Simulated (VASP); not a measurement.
# TiOs (Pm-3m) in VASP: a series of runs, part 2 of 3

VASP 6.6.1. The steps go on from the part before.

### Step 3. Single point, r2SCAN

This run uses another cell than the first one, of 13.44 Å³/atom.

Input file POSCAR:

```
TiOs
1.0
    2.9955735848      0.0000000000      0.0000000000
    0.0000000000      2.9955735848      0.0000000000
    0.0000000000      0.0000000000      2.9955735848
Ti Os
1 1
Direct
    0.5000000000      0.5000000000      0.5000000000
    0.0000000000      0.0000000000      0.0000000000
```

Input file INCAR.step1:

```
  ALGO = Normal
  EDIFF = 1E-4
  ENCUT = 520
  GGA = PE
  ISMEAR = -1
  LASPH = True
  LCHARG = False
  LREAL = False
  LWAVE = True
  NBANDS = 17
  NELM = 100
  PREC = Accurate
  SIGMA = 0.05
```

Input file INCAR.step2:

```
  ALGO = Normal
  EDIFF = 1E-7
  ENCUT = 520
  ISIF = 2
  ISMEAR = -1
  ISTART = 1
  LASPH = True
  LCHARG = False
  LMIXTAU = True
  LREAL = False
  LWAVE = False
  METAGGA = R2SCAN
  NBANDS = 17
  NELM = 100
  PREC = Accurate
  SIGMA = 0.05
```

Input file KPOINTS:

```
k-points
0
Gamma
  9 9 9
```

Potentials or basis: VASP PAW PBE potentials, release 64 (Ti_sv, Os).

Launch:

```bash
cat potpaw_PBE.64/Ti_sv/POTCAR potpaw_PBE.64/Os/POTCAR > POTCAR
cp INCAR.step1 INCAR
mpirun -np 1 vasp_std > vasp.out
cp INCAR.step2 INCAR
mpirun -np 1 vasp_std > vasp.out
```

OUTCAR:

```text
EDIFF = 1E-7
   ENCUT = 520
   ISIF = 2
   ISMEAR = -1
   ISTART = 1
   LASPH = True
   LREAL = False
   METAGGA = R2SCAN
   NELM = 100
   PREC = Accurate

 ion  position               nearest neighbor table
   1  0.500  0.500  0.500-   2 2.59   2 2.59   2 2.59   2 2.59   2 2.59   2 2.59   2 2.59   2 2.59

   2  0.000  0.000  0.000-   1 2.59   1 2.59   1 2.59   1 2.59   1 2.59   1 2.59   1 2.59   1 2.59

  LATTYP: Found a simple cubic cell.
 ALAT       =     2.9955735848

  Lattice vectors:

 A1 = (   2.9955735848,   0.0000000000,   0.0000000000)
 A2 = (   0.0000000000,   2.9955735848,   0.0000000000)
 A3 = (   0.0000000000,   0.0000000000,   2.9955735848)

Analysis of symmetry for initial positions (statically):
=====================================================================
 Subroutine PRICEL returns:
 Original cell was already a primitive cell.

 Routine SETGRP: Setting up the symmetry group for a
 simple cubic supercell.

 Subroutine GETGRP returns: Found 48 space group operations
 (whereof 48 operations were pure point group operations)
 out of a pool of 48 trial point group operations.

The static configuration has the point symmetry O_h .

Analysis of symmetry for dynamics (positions and initial velocities):
=====================================================================
 Subroutine PRICEL returns:
 Original cell was already a primitive cell.

 Routine SETGRP: Setting up the symmetry group for a
 simple cubic supercell.

 Subroutine GETGRP returns: Found 48 space group operations
 (whereof 48 operations were pure point group operations)
 out of a pool of 48 trial point group operations.

The dynamic configuration has the point symmetry O_h .

 Subroutine INISYM returns: Found 48 space group operations
 (whereof 48 operations are pure point group operations),
 and found     1 'primitive' translations

----------------------------------------------------------------------------------------

                                     Primitive cell

  volume of cell :      26.8807

  direct lattice vectors                    reciprocal lattice vectors
     2.995573585  0.000000000  0.000000000     0.333825884  0.000000000  0.000000000
     0.000000000  2.995573585  0.000000000     0.000000000  0.333825884  0.000000000
     0.000000000  0.000000000  2.995573585     0.000000000  0.000000000  0.333825884

  length of vectors
     2.995573585  2.995573585  2.995573585     0.333825884  0.333825884  0.333825884

  position of ions in fractional coordinates (direct lattice)
     0.500000000  0.500000000  0.500000000
     0.000000000  0.000000000  0.000000000

  ion indices of the primitive-cell ions
   primitive index   ion index
                 1           1
                 2           2

----------------------------------------------------------------------------------------

 KPOINTS: k-points

Automatic generation of k-mesh.
 Grid dimensions read from file:
 generate k-points for:    9    9    9

 Generating k-lattice:

  Cartesian coordinates                     Fractional coordinates (reciprocal lattice)
     0.037091765  0.000000000  0.000000000     0.111111111  0.000000000  0.000000000
     0.000000000  0.037091765  0.000000000     0.000000000  0.111111111  0.000000000
     0.000000000  0.000000000  0.037091765     0.000000000  0.000000000  0.111111111

  Length of vectors
     0.037091765  0.037091765  0.037091765

  Shift w.r.t. Gamma in fractional coordinates (k-lattice)
     0.000000000  0.000000000  0.000000000

 Subroutine IBZKPT returns following result:
 ===========================================

 Found     35 irreducible k-points:

 Following reciprocal coordinates:
            Coordinates               Weight
  0.000000  0.000000  0.000000      1.000000
  0.111111  0.000000  0.000000      6.000000
  0.222222  0.000000  0.000000      6.000000
  0.333333  0.000000  0.000000      6.000000
  0.444444  0.000000  0.000000      6.000000
  0.111111  0.111111  0.000000     12.000000
[... 16 lines left out ...]
  0.333333  0.333333  0.111111     24.000000
  0.444444  0.333333  0.111111     48.000000
 [... further k-points ...]
   k-points           NKPTS =     35   k-points in BZ     NKDIM =     35   number of bands    NBANDS=     17
   number of dos      NEDOS =    301   number of ions     NIONS =      2
   total plane-waves  NPLWV =  13824
   dimension x,y,z NGX =    24 NGY =   24 NGZ =   24
   dimension x,y,z NGXF=    48 NGYF=   48 NGZF=   48
   ions per type =               1   1
   NGX,Y,Z   is equivalent  to a cutoff of  13.32, 13.32, 13.32 a.u.
   NGXF,Y,Z  is equivalent  to a cutoff of  26.64, 26.64, 26.64 a.u.
 SYSTEM =  unknown system
   PREC   = accura    normal or accurate (medium, high low for compatibility)
   ISTART =      1    job   : 0-new  1-cont  2-samecut
   ICHARG =      0    charge: 1-file 2-atom 10-const
   ISPIN  =      1    spin polarized calculation?
   LNONCOLLINEAR =      F non collinear calculations
   LSORBIT =      F    spin-orbit coupling
   LASPH  =      T    aspherical Exc in radial PAW
   ENCUT  =  520.0 eV  38.22 Ry    6.18 a.u.   5.57  5.57  5.57*2*pi/ulx,y,z
   NELM   =    100;   NELMIN=  2; NELMDL=  0     # of ELM steps
   EDIFF  = 0.1E-06   stopping-criterion for ELM
   LREAL  =      F    real-space projection
   EDIFFG = 0.1E-05   stopping-criterion for IOM
   NSW    =      0    number of steps for IOM
   IBRION =     -1    ionic relax: 0-MD 1-quasi-New 2-CG
   NFREE  =      0    steps in history (QN), initial steepest desc. (CG)
   ISIF   =      2    stress and relaxation
   ISYM   =      2    0-nonsym 1-usesym 2-fastsym
   POTIM  = 0.5000    time-step for ionic-motion
   TEBEG  =    0.0;   TEEND  =   0.0 temperature during run
   PSTRESS=    0.0 pullay stress
   NELECT =      20.0000    total number of electrons
   NUPDOWN=      -1.0000    fix difference up-down
   EMIN   =  10.00;   EMAX   =-10.00  energy-range for DOS
   EFERMI =   0.00;   METHOD = LEGACY
   ISMEAR =    -1;   SIGMA  =   0.05  broadening in eV -4-tet -1-fermi 0-gaus
   EFERMI_NEDOS =   21; number of points for ismear=-14 and -15
   IALGO  =     38    algorithm
   IMIX   =      4    mixing-type and parameters
     AMIX     =   0.40;   BMIX     =  1.00
     AMIX_MAG =   1.60;   BMIX_MAG =  1.00
  volume/ion in A,a.u.               =      13.44        90.70
  Fermi-wavevector in a.u.,A,eV,Ry     =   1.483445  2.803305 29.941112  2.200610
  Thomas-Fermi vector in A             =   2.597106
   LORBIT       =      0    0 simple, 1 ext, 2 COOP (PROOUT), +10 PAW based schemes
   METAGGA = R2SCAN    functional components
   LHFCALC =     F    Hartree Fock is set to
   AEXX    =    0.0000 exact exchange contribution
   IVDW    =     0    specifies the selected vdW correction
   LEPSILON=     F    determine dielectric tensor
   LRPA    =     F    only Hartree local field effects (RPA)
 non-spin polarized calculation
  energy-cutoff  :      520.00
  volume of cell :       26.88
 maximum number of plane-waves:       739
 NGX is ok and might be reduce to    24
   NGX = 11   NGY = 11   NGZ = 11

 number of electron      19.9999995 magnetization

 Free energy of the ion-electron system (eV)
  ---------------------------------------------------
  ext. energy  EPLUGINS =         0.00000000
  ---------------------------------------------------
  free energy    TOTEN  =       -67.41079567 eV

  energy without entropy =      -67.40583969  energy(sigma->0) =      -67.40831768

 E-fermi :  10.4706     XC(G=0): -14.7574

 val. band max:       10.4645856437   @ k =   0.3333   0.0000   0.0000
 cond. band min:      10.5147457398   @ k =   0.4444   0.4444   0.0000
 fundamental gap:      0.0501600960
 Fermi energy:        10.4706156077

 k-point     1 :       0.0000    0.0000    0.0000
  band No.  band energies     occupation
      1     -48.7296      2.00000
      2     -23.8178      2.00000
      3     -23.8178      2.00000
      4     -23.8178      2.00000
      5       1.0687      2.00000
      6       4.3364      2.00000
[... 9 lines left out ...]
     16      20.5398      0.00000
     17      20.5398      0.00000
[... 441 lines left out ...]
 k-point    24 :       0.4444    0.3333    0.1111
  band No.  band energies     occupation
      1     -48.6681      2.00000
      2     -24.0905      2.00000
      3     -24.0145      2.00000
      4     -23.8214      2.00000
      5       4.6365      2.00000
      6       5.0309      2.00000
[... 9 lines left out ...]
     16      16.3490      0.00000
     17      21.3923      0.00000

 [... further k-points ...]

------------------------ aborting loop because EDIFF is reached ----------------------------------------

  FORCE on cell =-STRESS in cart. coord.  units (eV):
  Direction    XX          YY          ZZ          XY          YZ          ZX
  --------------------------------------------------------------------------------------
  -------------------------------------------------------------------------------------
  Total        4.6911410      4.6911410      4.6911410     -0.0000000     -0.0000000      0.0000000
  in kB      279.6076782    279.6076782    279.6076782     -0.0000000     -0.0000000      0.0000000
  external PRESSURE =     279.6076782 kB  Pullay stress =       0.0000000 kB

 VOLUME and BASIS-vectors are now :
 -----------------------------------------------------------------------------
  energy-cutoff  :      520.00
  volume of cell :       26.88
      direct lattice vectors                 reciprocal lattice vectors
     2.995573585  0.000000000  0.000000000     0.333825884  0.000000000  0.000000000
     0.000000000  2.995573585  0.000000000     0.000000000  0.333825884  0.000000000
     0.000000000  0.000000000  2.995573585     0.000000000  0.000000000  0.333825884

 POSITION                                       TOTAL-FORCE (eV/Angst)
 -----------------------------------------------------------------------------------
      1.49779      1.49779      1.49779         0.000000      0.000000      0.000000
      0.00000      0.00000      0.00000         0.000000      0.000000      0.000000
 -----------------------------------------------------------------------------------
    total drift:                                0.000000      0.000000     -0.000000

  FREE ENERGIE OF THE ION-ELECTRON SYSTEM (eV)
  ---------------------------------------------------
  free  energy   TOTEN  =       -67.4107956715 eV

  energy  without entropy=      -67.4058396900  energy(sigma->0) =      -67.40831768
```

OUTCAR.step1:

```text
EDIFF = 1E-4
   ENCUT = 520
   GGA = PE
   ISMEAR = -1
   LASPH = True
[... 702 lines left out ...]
      1.49779      1.49779      1.49779         0.000000      0.000000      0.000000
      0.00000      0.00000      0.00000         0.000000      0.000000      0.000000
 -----------------------------------------------------------------------------------
    total drift:                                0.000000      0.000000     -0.000000

  FREE ENERGIE OF THE ION-ELECTRON SYSTEM (eV)
  ---------------------------------------------------
  free  energy   TOTEN  =       -20.2782489514 eV

  energy  without entropy=      -20.2738200802  energy(sigma->0) =      -20.27603452
```

OSZICAR.step1:

```text
N       E                     dE             d eps       ncg     rms          rms(c)
DAV:   1     0.178272171692E+03    0.17827E+03   -0.10505E+04  1214   0.138E+03
DAV:   2    -0.619942862214E+01   -0.18447E+03   -0.17712E+03  1244   0.389E+02
DAV:   3    -0.213511439123E+02   -0.15152E+02   -0.14917E+02  1751   0.102E+02
DAV:   4    -0.220159604050E+02   -0.66482E+00   -0.66242E+00  1461   0.169E+01
DAV:   5    -0.220403622272E+02   -0.24402E-01   -0.24397E-01  1513   0.283E+00    0.180E+01
DAV:   6    -0.208751188993E+02    0.11652E+01   -0.75161E+00  1255   0.302E+01    0.112E+01
DAV:   7    -0.204411318117E+02    0.43399E+00   -0.40127E+00  1688   0.162E+01    0.509E+00
DAV:   8    -0.202769472440E+02    0.16418E+00   -0.92051E-01  1276   0.101E+01    0.144E+00
DAV:   9    -0.202774089436E+02   -0.46170E-03   -0.90776E-02  1409   0.381E+00    0.435E-01
DAV:  10    -0.202781612133E+02   -0.75227E-03   -0.61644E-03  1662   0.740E-01    0.159E-01
DAV:  11    -0.202782489514E+02   -0.87738E-04   -0.75530E-04  1364   0.265E-01
   1 F= -.20278249E+02 E0= -.20276035E+02  d E =-.442887E-02
```

Run time: 1.8 min. Hardware: 1 thread of Intel Xeon 8259CL, shared host; peak memory 0.16 GiB.

What came out:

| Quantity | Value |
| --- | --- |
| Free energy | -67.4108 eV |
| Pressure | 28.0 GPa |
| Band gap on the k mesh | zero (bands 10 and 11 overlap by 0.65 eV) |

Caveat: the cell stands under pressure; the PAW data sets were made with another functional, which shifts forces and pressure a little; spin-orbit coupling is left out, which moves the levels of the heavy elements.

### Step 4. Single point, r2SCAN

This run uses another cell than the first one, of 14.02 Å³/atom.

Input file POSCAR:

```
TiOs
1.0
    3.0383732756      0.0000000000      0.0000000000
    0.0000000000      3.0383732756      0.0000000000
    0.0000000000      0.0000000000      3.0383732756
Ti Os
1 1
Direct
    0.5000000000      0.5000000000      0.5000000000
    0.0000000000      0.0000000000      0.0000000000
```

Input file INCAR.step1:

```
SYSTEM = TiOs
PREC = Accurate
ENCUT = 520
ISMEAR = -1
SIGMA = 0.05
LREAL = .FALSE.
LASPH = .TRUE.
NELM = 80
NBANDS = 17
GGA = PE
ALGO = Normal
EDIFF = 1E-4
LWAVE = .TRUE.
LCHARG = .FALSE.
```

Input file INCAR.step2:

```
SYSTEM = TiOs
PREC = Accurate
ENCUT = 520
EDIFF = 1E-7
ISMEAR = -1
SIGMA = 0.05
LREAL = .FALSE.
LASPH = .TRUE.
NELM = 80
ALGO = Normal
ISIF = 2
LWAVE = .FALSE.
LCHARG = .TRUE.
METAGGA = R2SCAN
LMIXTAU = .TRUE.
LELF = .TRUE.
LVHAR = .TRUE.
NBANDS = 17
ISTART = 1
```

Input file KPOINTS:

```
regular mesh
0
G
  9 9 9
  0 0 0
```

Launch:

```bash
cat potpaw_PBE.64/Ti_sv/POTCAR potpaw_PBE.64/Os/POTCAR > POTCAR
cp INCAR.step1 INCAR
mpirun -np 1 vasp_std > vasp.out
cp INCAR.step2 INCAR
mpirun -np 1 vasp_std > vasp.out
```

It took 1.9 min on 1 thread of Intel Xeon 8259CL, shared host; peak memory 0.16 GiB.

Results (log left out):

```
Free energy            : -67.5603 eV
Pressure               : 13.3 GPa
Band gap on the k mesh : zero (bands 10 and 11 overlap by 0.56 eV)
```

Levels at points of the mesh, in eV from the Fermi level:
```csv
k point,band 6,band 7,band 8,band 9,band 10,band 11,band 12,band 13,band 14,band 15
"(0.00, 0.00, 0.00)",-5.75,-5.75,-1.47,-1.47,-1.47,2.22,2.22,4.04,4.04,4.04
```

Caveat: the cell stands under pressure; the PAW data sets were made with another functional, which shifts forces and pressure a little; spin-orbit coupling is left out, which moves the levels of the heavy elements.

(Part 2 of 3 ends here.)

The gap in the log of VASP goes by the Fermi energy; the results here count the filled bands.